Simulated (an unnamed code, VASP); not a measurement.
# GaN: VASP beside the unnamed code, part 3 of 3

Wanted: the spread between two codes on one cell, functional and k mesh. The cell is taken from a series of runs on this material, whose earlier steps may have relaxed, scaled, displaced or heated it; both programs get it as it stands.

VASP 6.6.1 and the unnamed code.

So far: Set-up; VASP: zone-centre phonons, PBE.

### 3. The unnamed code: zone-centre phonons, PBE

Level of this step: the unnamed code beside VASP: Kohn-Sham DFT, plane waves, PBE (unnamed code).

The unnamed code runs on its PAW soft_1 files.

The same cell, functional and mesh now go to the unnamed code, which takes its cutoff from its data sets.

input.yaml

```yaml
crystal:
  lattice:
    - [3.1071916365, 0.0, 0.0]
    - [-1.5535958182, 2.6909068916, 0.0]
    - [0.0, 0.0, 5.0637814932]
  atoms:
    - { symbol: "N", position: [0.3333333333, 0.6666666667, 0.3756774328] }
    - { symbol: "N", position: [0.6666666667, 0.3333333333, 0.8756774328] }
    - { symbol: Ga, position: [0.3333333333, 0.6666666667, -0.0006774328] }
    - { symbol: Ga, position: [0.6666666667, 0.3333333333, 0.4993225672] }
kpoints:
  mp_grid: { grid: [18, 18, 8] }
hamiltonian:
  xc: pbe
  pseudopotentials: { kind: paw, paw: { folder: soft_1 } }
scf:
  occupations: { method: fixed }
output:
  eigenvalues: true
phonons:
  method: dfpt
  dielectric: true
  rigid_motions: translations
```

On the command line:

```
> dft run input.yaml --threads 4 --pin off --max-ram 16384MiB --backend cpu --events-out ev --progress --plain --runs-dir out
```

Numbers of over 12 decimals in the logs are rounded to 6 here.

What it wrote:

```text
Engine: dft, aarch64-unknown-linux-gnu
Pseudopotentials: kind: paw
Pseudopotential: N, paw, valence charge 5, recommended cutoff 420 eV (normal), soft_1/N.paw
Pseudopotential: Ga, paw, valence charge 13, recommended cutoff 420 eV (normal), soft_1/Ga.paw
Functional definition: PBE
  parameter kappa = 0.804
  parameter beta = 0.066725
  exchange = pbe_x(kappa = kappa, mu = beta*pi^2/3)
  correlation = pbe_c(beta = beta)
Crystal: 4 atoms, lattice volume = 42.339 Å³
Basis set: ecut = 420 eV, 833 PW (Γ), exchange–correlation on 48×48×72 points (8 copies of the dense FFT grid, shifted against one another)
Bands: 22, of which v1, the nominal top of the filled ones, is band 18 counted from 1 (17 counted from 0)
Symmetry: 12 space group operations
k-points: 695 of 2592 (irreducible under 2 space group operations, time reversal used)
Non-local potential: N, projectors of the file, l = 0: 2, l = 1: 2, l = 2: 1
Non-local potential: Ga, projectors of the file, l = 0: 2, l = 1: 2, l = 2: 3, l = 3: 1
PAW form: soft (Blöchl's): semilocal exchange-correlation on the pseudo side does not see the compensation charge
PAW one-centre angular grid: N, 110 points (default); XC on 64 Gauss nodes
PAW one-centre angular grid: Ga, 590 points (default); XC on 64 Gauss nodes
Initial density: superposition of atomic densities (chi_scale 0.1, normalization cell, long waves kept (reshape's long-wave potential 0.00 eV rms))
Initial wavefunctions: pseudopotential atomic-orbital guess
Functional: x = pbe(κ = 0.804, μ = 0.219515), c = pbe(β = 0.066725)
SCF iter   1: F=—  HF=-8337.148892 eV  |F-HF|=—  |Δ(HF+E_count)|=         —  Δρ=1.24e-1  dr2=5.76e0  ethr=3.10e-3  ⟨swp⟩=4.0  Hψ=54021  notcnv=0  defer=207
preconditioner: auto → Resta (q_TF=auto, 2.656 Å⁻¹)  ε∞=4.9  [insulator: Δε(μ)=3.300 eV  Ē_g=17.399 eV  n_scr=22 (ndim 8)  ℏωp=34.2 eV  f_vac=0.000  ε∞_Penn≈4.9]
SCF iter   2: F=—  HF=-8335.642712 eV  |F-HF|=—  |Δ(HF+E_count)|=    1.51e0  Δρ=4.91e-2  dr2=5.79e-1  ethr=3.10e-3  ⟨swp⟩=2.0  Hψ=35940  notcnv=0  defer=311
SCF iter   3: F=—  HF=-8335.554381 eV  |F-HF|=—  |Δ(HF+E_count)|=   8.83e-2  Δρ=1.95e-2  dr2=1.11e-1  ethr=1.61e-3  ⟨swp⟩=2.0  Hψ=16886  notcnv=0  defer=1383
SCF iter   4: F=—  HF=-8335.542895 eV  |F-HF|=—  |Δ(HF+E_count)|=   1.15e-2  Δρ=3.35e-3  dr2=5.64e-3  ethr=3.09e-4  ⟨swp⟩=3.0  Hψ=29166  notcnv=0  defer=1384
SCF iter   5: F=—  HF=-8335.541023 eV  |F-HF|=—  |Δ(HF+E_count)|=   1.87e-3  Δρ=2.89e-3  dr2=1.99e-3  ethr=1.57e-5  ⟨swp⟩=2.1  Hψ=29126  notcnv=0  defer=1386
SCF iter   6: F=—  HF=-8335.542370 eV  |F-HF|=—  |Δ(HF+E_count)|=   1.35e-3  Δρ=6.07e-4  dr2=1.27e-4  ethr=5.52e-6  ⟨swp⟩=2.1  Hψ=27820  notcnv=0  defer=1386
SCF iter   7: F=—  HF=-8335.542487 eV  |F-HF|=—  |Δ(HF+E_count)|=   1.18e-4  Δρ=1.05e-4  dr2=5.46e-6  ethr=3.53e-7  ⟨swp⟩=2.1  Hψ=28665  notcnv=0  defer=1132
SCF iter   8: F=—  HF=-8335.542495 eV  |F-HF|=—  |Δ(HF+E_count)|=   7.52e-6  Δρ=1.73e-5  dr2=1.02e-7  ethr=1.52e-8  ⟨swp⟩=2.0  Hψ=27796  notcnv=0
SCF iter   9: F=—  HF=-8335.542495 eV  |F-HF|=—  |Δ(HF+E_count)|=   3.76e-7  Δρ=2.60e-6  dr2=2.78e-9  ethr=2.85e-10  ⟨swp⟩=2.5  Hψ=27832  notcnv=0
SCF iter  10: F=-8335.542495 eV  HF=-8335.542495 eV  |F-HF|=5.64e-11  |Δ(HF+E_count)|=   2.82e-9  Δρ=3.67e-7  dr2=4.06e-11  ethr=1.00e-12  ⟨swp⟩=5.3  Hψ=90723  notcnv=0
SCF 1 converged in 10 iterations: F = -8335.542495 eV  dr2 = 4.06e-11
  greatest PAW one-centre occupation: 0.996 electrons in one spin orbital (limit 2), on the Ga atom at site 2 (counted from 0), in its partial waves of l = 2
DFPT response loops at Γ: preconditioner auto → Resta (q_TF=auto, 2.656 Å⁻¹)  ε∞=5.0 (no band partly filled); β = 1.00, the filter's whole step (`scf.mixing.beta` (0.50) is not read by the response loops at its default; to damp them type it under 1.00, their step now; it binds the ground state too); Broyden in place of MSR1
── the response to a field inside a basis, on 18×18×8 k-points: an SCF that follows is theirs, and a resumed run solves both again ──
Bands: 19, of which v1, the nominal top of the filled ones, is band 18 counted from 1 (17 counted from 0)
k-points: 360 of 2592 (irreducible under 4 space group operations, time reversal used)
Initial density: handed on by an earlier stage of this run
Initial wavefunctions: pseudopotential atomic-orbital guess (no wavefunctions were taken with the density)
Eigensolver: Dense (360 Hₖ)
SCF iter   1: F=—  HF=-8335.540681 eV  |F-HF|=—  |Δ(HF+E_count)|=         —  Δρ=4.22e-4  dr2=2.19e-5  ethr=1.00e-1
preconditioner: auto → Resta (q_TF=auto, 2.656 Å⁻¹)  ε∞=6.0  [insulator: Δε(μ)=2.609 eV  Ē_g=15.313 eV  n_scr=22 (ndim 8)  ℏωp=34.2 eV  f_vac=0.005  ε∞_Penn≈6.0]
SCF iter   2: F=—  HF=-8335.540687 eV  |F-HF|=—  |Δ(HF+E_count)|=   5.58e-6  Δρ=3.34e-4  dr2=1.90e-5  ethr=6.08e-8
SCF iter   3: F=—  HF=-8335.540688 eV  |F-HF|=—  |Δ(HF+E_count)|=   1.58e-6  Δρ=4.78e-5  dr2=3.64e-7  ethr=5.27e-8
SCF iter   4: F=—  HF=-8335.540686 eV  |F-HF|=—  |Δ(HF+E_count)|=   2.46e-6  Δρ=1.30e-5  dr2=3.36e-8  ethr=1.01e-9
SCF iter   5: F=-8335.540686 eV  HF=-8335.540686 eV  |F-HF|=7.24e-10  |Δ(HF+E_count)|=   2.05e-7  Δρ=2.58e-6  dr2=9.68e-10  ethr=9.34e-11
SCF 1 converged in 5 iterations: F = -8335.540686 eV  dr2 = 9.68e-10
  greatest PAW one-centre occupation: 0.995 electrons in one spin orbital (limit 2), on the Ga atom at site 3 (counted from 0), in its partial waves of l = 2
DFPT response loops at Γ: preconditioner auto → Resta (q_TF=auto, 2.656 Å⁻¹)  ε∞=4.8 (no band partly filled); β = 1.00, the filter's whole step (`scf.mixing.beta` (0.50) is not read by the response loops at its default; to damp them type it under 1.00, their step now; it binds the ground state too); Broyden in place of MSR1
SCF converged after 10 iterations
Free energy (F): -8335.542495 eV
Harris-Foulkes:  -8335.542495 eV  (|F-HF|=5.64e-11)
Internal energy: -8335.542495 eV  (E = F + TS)
E sigma→0 (E₀):  -8335.542495 eV
Fermi energy:    10.890003 eV
--- Per-component energies (eV) ---
  E_band       = 27.601051
  E_kinetic    = 488.599114
  E_local      = -2712.565649  (includes V_loc(G=0)·N_el)
  E_nonlocal   = -108.852055
  E_hartree    = 1749.185595
  E_xc         = -247.026595
  E_vxc        = -265.069858  (∫ρ·V_xc dr)
  E_paw        = -4249.852734  (= ΣΔE_a)
  E_vpaw       = -872.882860  (= ΣTr[D̂ρ^β])
  E_aug_tail   = 0.001122  (compensation charges beyond the density's cutoff)
  E_ewald      = -3255.031292
  E_smearing   = -0.000000  (= −TS)
  E_closure    = -0.000000  (closes the sum)
  Σ components = -8335.542495   (vs F -8335.542495, Δ=0.00e0)
--- Band table (eV; the first three rows and the last of 695) ---
  k-point 0: bands = [... 14 lower, 9.7604, 10.8341, 10.8900, 10.8900, 13.2994, 15.6532, 20.5129, 21.2458]
  k-point 1: bands = [... 14 lower, 9.8017, 10.3558, 10.8454, 10.8454, 13.6986, 15.6844, 20.3973, 21.2583]
  k-point 2: bands = [... 14 lower, 9.9192, 9.9192, 10.7182, 10.7182, 14.4520, 15.7559, 20.1091, 20.8725]
  k-point 694: bands = [... 14 lower, 6.5733, 6.8227, 8.5189, 8.9641, 16.7755, 17.8788, 18.8800, 19.5446]
--- Phonons (Γ-DFPT): 4 representative perturbations + reference, on 695 of 2592 k-points (Σ response iterations 13) ---
  k mesh reduced under 2 symmetry operations, with k and −k counted as one. Each operation leaves every solved perturbation unchanged. A smaller set is not considered because the run solves the response to a homogeneous field
  ASR residual: 1.429e-4 → 0.000e0 eV/Å²; symmetrization residual: 4.920e-6 eV/Å²
  ASR residual per site (eV/Å²): 1.43e-4 1.43e-4 1.02e-4 1.02e-4
  Γ frequencies (cm⁻¹): 0.00 0.00 0.00 128.93 128.93 353.73 588.94 609.74 609.74 624.80 624.80 751.16
  ε∞ (high-frequency dielectric tensor):
        5.424670     0.000000    -0.000000
        0.000000     5.424670    -0.000000
       -0.000000    -0.000000     5.597741
  ε⁰ (static dielectric tensor: ions relaxed, cell fixed):
        9.013837     0.000000    -0.000000
        0.000000     9.013837    -0.000000
       -0.000000    -0.000000     9.853243
  ε⁰ − ε∞ (ionic part):
        3.589167     0.000000    -0.000000
        0.000000     3.589167    -0.000000
       -0.000000    -0.000000     4.255502
  softest optical mode at Γ: 128.93 cm⁻¹; the repairs (sum rule, projections) moved no ω² at Γ by more than (1.98 cm⁻¹)²
  Born effective charges Z* (e; rows j = field, columns β = displacement):
    site 0:
        -2.58764   -0.00000    0.00000
        -0.00000   -2.58764    0.00000
         0.00000    0.00000   -2.72153
    site 1:
        -2.58764   -0.00000    0.00000
        -0.00000   -2.58764    0.00000
         0.00000    0.00000   -2.72153
    site 2:
         2.58764    0.00000   -0.00000
         0.00000    2.58764   -0.00000
        -0.00000   -0.00000    2.72153
    site 3:
         2.58764    0.00000   -0.00000
         0.00000    2.58764   -0.00000
        -0.00000   -0.00000    2.72153
  Z* charge neutrality: 3.148e-3 e pre-enforcement
  solved inside a basis spanned on kpoints, on 18×18×8 k-points, its susceptibility summed on 20×20×10: ε∞ is read to err by 1.6e-2, Z* by 1.5e-2 e (field_mesh: kpoints solves on kpoints); Z* is corrected for what the basis lacks
  optical modes at Γ without the LO–TO term, one row a degenerate level:
      ω (cm⁻¹)  modes    IR ((D/Å)²/amu)
        128.93      2             0.0000
        353.73      1             0.0000
        588.94      1            29.3007
[...]
optical modes at Γ + LO–TO along q̂ = [1.0000, 0.0000, 0.0000]:
      ω (cm⁻¹)  modes    IR ((D/Å)²/amu)
[...]
optical modes at Γ + LO–TO along q̂ = [0.0000, 1.0000, 0.0000]:
      ω (cm⁻¹)  modes    IR ((D/Å)²/amu)
[...]
751.16      1             0.0000
        785.98      1            26.4886
  optical modes at Γ + LO–TO along q̂ = [0.0000, 0.0000, 1.0000]:
      ω (cm⁻¹)  modes    IR ((D/Å)²/amu)
        128.93      2             0.0000
        353.73      1             0.0000
        609.74      2            52.9773
        624.80      2             0.0000
        751.16      1             0.0000
        781.37      1            29.3007
```

Wall time 3 min (4 threads of Arm Neoverse V2, shared host); peak memory 3.2 GiB.

### 4. Side by side

Known differences besides the potentials themselves: fixed occupations in the unnamed code, narrow Gaussian smearing in VASP; VASP's response is taken on the typed mesh, the unnamed code refines its own for the field response alone; the cutoff is 420 eV in the unnamed code and 600 eV in VASP; VASP's log repeats an internal error in its field response. Total energies have different zeros and are not compared.

Compared:

| quantity | unnamed code | VASP | difference |
| --- | --- | --- | --- |
| ε∞ xx | 5.42 | 5.37 | +1.06 % |
| ε∞ yy | 5.42 | 5.37 | +1.06 % |
| ε∞ zz | 5.60 | 5.54 | +1.04 % |
| Born charge of N1 (mean of the diagonal) (e) | -2.63 | -2.63 | -0.01 |
| Born charge of Ga3 (mean of the diagonal) (e) | 2.63 | 2.63 | +0.01 |
| optical mode 1 to 2 (cm⁻¹) | 128.9 | 129.4 | -0.37 % |
| optical mode 3 (cm⁻¹) | 353.7 | 355.1 | -0.37 % |
| optical mode 4 (cm⁻¹) | 588.9 | 584.8 | +0.71 % |
| optical mode 5 to 6 (cm⁻¹) | 609.7 | 605.5 | +0.70 % |
| optical mode 7 to 8 (cm⁻¹) | 624.8 | 620.5 | +0.69 % |
| optical mode 9 (cm⁻¹) | 751.2 | 749.0 | +0.29 % |

Modes are paired by rising frequency, not by their patterns, so a pair may set unlike modes beside each other; they are those without the splitting of longitudinal modes.

### 5. Results

```yaml
r_m_s_difference_of_the_optical_zone_centre_modes_each_program_s_sorted_by_frequency_zone_centre_phonons_pbe: 3.3 cm⁻¹
difference_in_eps_infinity_xx_zone_centre_phonons_pbe: +1.1 %
```

The r.m.s. difference of the optical zone-centre modes, each program's sorted by frequency is 3.3 cm⁻¹ (zone-centre phonons, PBE). Among the rows given in per cent, the largest difference of the zone-centre phonons, PBE pair is in ε∞ xx, +1.1 %. Such differences can come from data sets, numerical settings and the points named under the comparisons, not from the functional's error against experiment.

[Lines on the potential files, build, host, timing and source positions are cut from VASP's logs without a mark.]

[Logs are printed without paths, hosts, clocks, repeated set-up lines and the standing remarks that a program may print on its own settings, such as how far it seeks lower states.]

[Hosts, paths, dates, database ids (printed as entryN), source tags and the programs' standing remarks are cut or masked in the printed files.]

[VASP runs that did not converge can be left out without a line of their own.]
